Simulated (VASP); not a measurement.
## H5CS2: single point with r2SCAN+D3(BJ)

Slab: H5CS2, a slab with vacuum.

```xyz
16
Lattice="5.7120 0.0000 0.0000 0.0000 5.7120 0.0000 0.0000 0.0000 19.2840" Properties=species:S:1:pos:R:3 pbc="T T T"
H     4.3696    4.3686    0.5323
H     1.4466    4.2706    0.5402
H     1.5381    1.5395    0.5518
H     4.2831    1.4297    0.5328
H     3.9952    1.1308    3.0019
H     1.5755    1.2571    2.9417
H     1.1892    4.0230    2.9433
H     4.5849    3.9503    2.9774
H     4.8179    3.5649    7.3026
H     3.0636    1.2760    7.3025
S     0.0000    0.0000    1.0000
S     2.8560    2.8560    1.0000
S     0.0022    2.8721    3.9716
S     2.8561    0.0166    3.9721
C     4.3164    2.9233    7.9583
C     3.5640    1.9228    7.9555
```

```json
{
 "Program": "VASP 6.6.1",
 "Task": "single point",
 "Functional": "r2SCAN",
 "Dispersion": "D3(BJ)",
 "Potentials or basis": "VASP PAW PBE potentials, release 64 (H, S, C)",
 "Cutoff": "520 eV",
 "k mesh": "2 × 2 × 1",
 "Occupations": "fermi-dirac, width 0.05 eV",
 "Spin": "no spin polarisation"
}
```

```json
{
 "Largest force": "5.474 eV/Å",
 "Band gap on the k mesh": "0.11 eV, indirect (least direct gap 0.12 eV)",
 "Dispersion energy per atom": "-0.028 eV"
}
```

Forces on the atoms (eV/Å):
```
H    1.390  1.403  0.526
H    0.210 -0.007  0.347
H    1.488  1.478  0.505
H    0.180  0.025  0.363
H   -1.807 -2.108  1.920
H    1.235 -1.509  1.728
H   -1.507 -1.784  1.914
H    1.746 -2.019  1.981
H    1.025  1.316  0.316
H   -0.998 -1.290  0.338
S   -1.626 -1.459 -0.762
S   -1.659 -1.443 -0.800
S    0.099  3.713 -4.021
S    0.239  3.711 -3.630
C   -3.152 -4.188 -0.358
C    3.136  4.161 -0.367
```

Levels at points of the mesh, in eV from the valence-band top:
```
           k point  band 19  band 20  band 21  band 22  band 23  band 24
(0.00, 0.00, 0.00)    -0.23    -0.21    -0.02     0.11     1.43     2.08
(0.50, 0.00, 0.00)    -0.26    -0.23    -0.17     2.90     3.36     3.40
(0.00, 0.50, 0.00)    -0.25    -0.20    -0.13     2.99     3.17     3.40
(0.50, 0.50, 0.00)    -0.18    -0.03     0.00     0.87     1.10     2.41
```

It took 15 min on 1 thread of Intel(R) Xeon(R) Platinum 8488C (Sapphire Rapids), with other jobs on the host, peak memory 0.62 GiB.

Caveat: the k mesh is coarse (spacing up to 0.55 Å⁻¹), so the values aren't converged; the standard files for N, O and F lose accuracy on very short bonds; the PAW data sets were made with another functional, which shifts forces and pressure a little. r2SCAN opens gaps a little over a GGA but as a rule still falls short of measured ones.
